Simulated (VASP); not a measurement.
## YSi: pressure against volume, fitted and tested on a withheld row

System: YSi, 2 Y and 2 Si in the cell, space group Cmcm. From the study “YSi with PBEsol: from relaxation to properties”.

Method: PBEsol; plane waves and PAW (Y_sv, Si) (VASP 6.6.1). Settings shared by all rows: PAW datasets (Y_sv, Si), PAW release PBE 64, 7×7×7 k-mesh, ENCUT 400 eV, ISMEAR 0, SIGMA 0.05 eV. The k-sampling is coarse for a metal, so the Fermi level, pressures and the shape of the cell carry errors. No search among competing phases was made, and a listed structure need not be the one stable at ambient conditions. All values are for a static lattice at zero temperature.

Each row is one run; the cell is scaled evenly and the fractional positions agree within 0.0002.

Results; the value marked ? is withheld:

| volume (Å³/atom) | pressure (GPa) |
| --- | --- |
| 19.801 | 6.74 |
| 20.223 | 4.26 |
| 20.644 | 2.02 |
| 21.065 | -0.01 |
| 21.487 | ? |
| 21.908 | -3.49 |
| 22.329 | -4.98 |

Q: Fit the rows given and predict the pressure at volume = 21.487 Å³/atom.

**Law.** The bulk modulus is B = −dP/d ln V, and it changes with volume, so the pressure is fitted as a parabola in u = ln(V/21.065). In symbols, P = c0 + c1 u + c2 u², with pressure in GPa.

**Fit.** Least squares on 6 rows gives c0 = -0.010541, c1 = -96.7282 and c2 = 198.53.

| volume (Å³/atom) | u | computed | fit | computed − fit |
| --- | --- | --- | --- | --- |
| 19.801 | -0.06188 | 6.74 | 6.735 | 0.005 |
| 20.223 | -0.040792 | 4.26 | 4.266 | -0.006 |
| 20.644 | -0.020188 | 2.02 | 2.023 | -0.003 |
| 21.065 | 0 | -0.01 | -0.011 | 0.001 |
| 21.908 | 0.039239 | -3.49 | -3.500 | 0.010 |
| 22.329 | 0.058273 | -4.98 | -4.973 | -0.007 |

At V = 21.065, where u = 0, the slope gives B = −dP/d ln V = 96.7 GPa. The fit crosses zero pressure at u = -1.1e-4, V = 21.06 Å³/atom.

Shape and fractional positions are held, so this modulus can lie above that of a cell free to relax.

**Prediction.** At volume = 21.487 Å³/atom, u = 0.019835, so the law predicts -1.851 GPa. The computed value is -1.84 GPa, 0.011 above the prediction (0.6 % of it). The row lies between fitted rows, so this is an interpolation. The miss is 1.8 times the rms residual of the fit, 0.006.

Measured cost of this study's runs, whether or not they are used above (VASP, SCF, PBEsol, YSi, 4 atoms, k-mesh 7×7×7, cutoff 400 eV): 7 runs, 33 to 41 s each, on 4 MPI ranks of AMD EPYC 7R43 (Zen 3), shared host.

[Hosts, paths, dates, database ids (printed as entryN), source tags and the programs' standing remarks are cut or masked in the printed files.]

[A measured line is paired with the nearest computed mode of its activity, which favours agreement.]

[In band tables of VASP the shares of atoms and orbitals are scaled to a sum of 1 inside the atoms' spheres.]
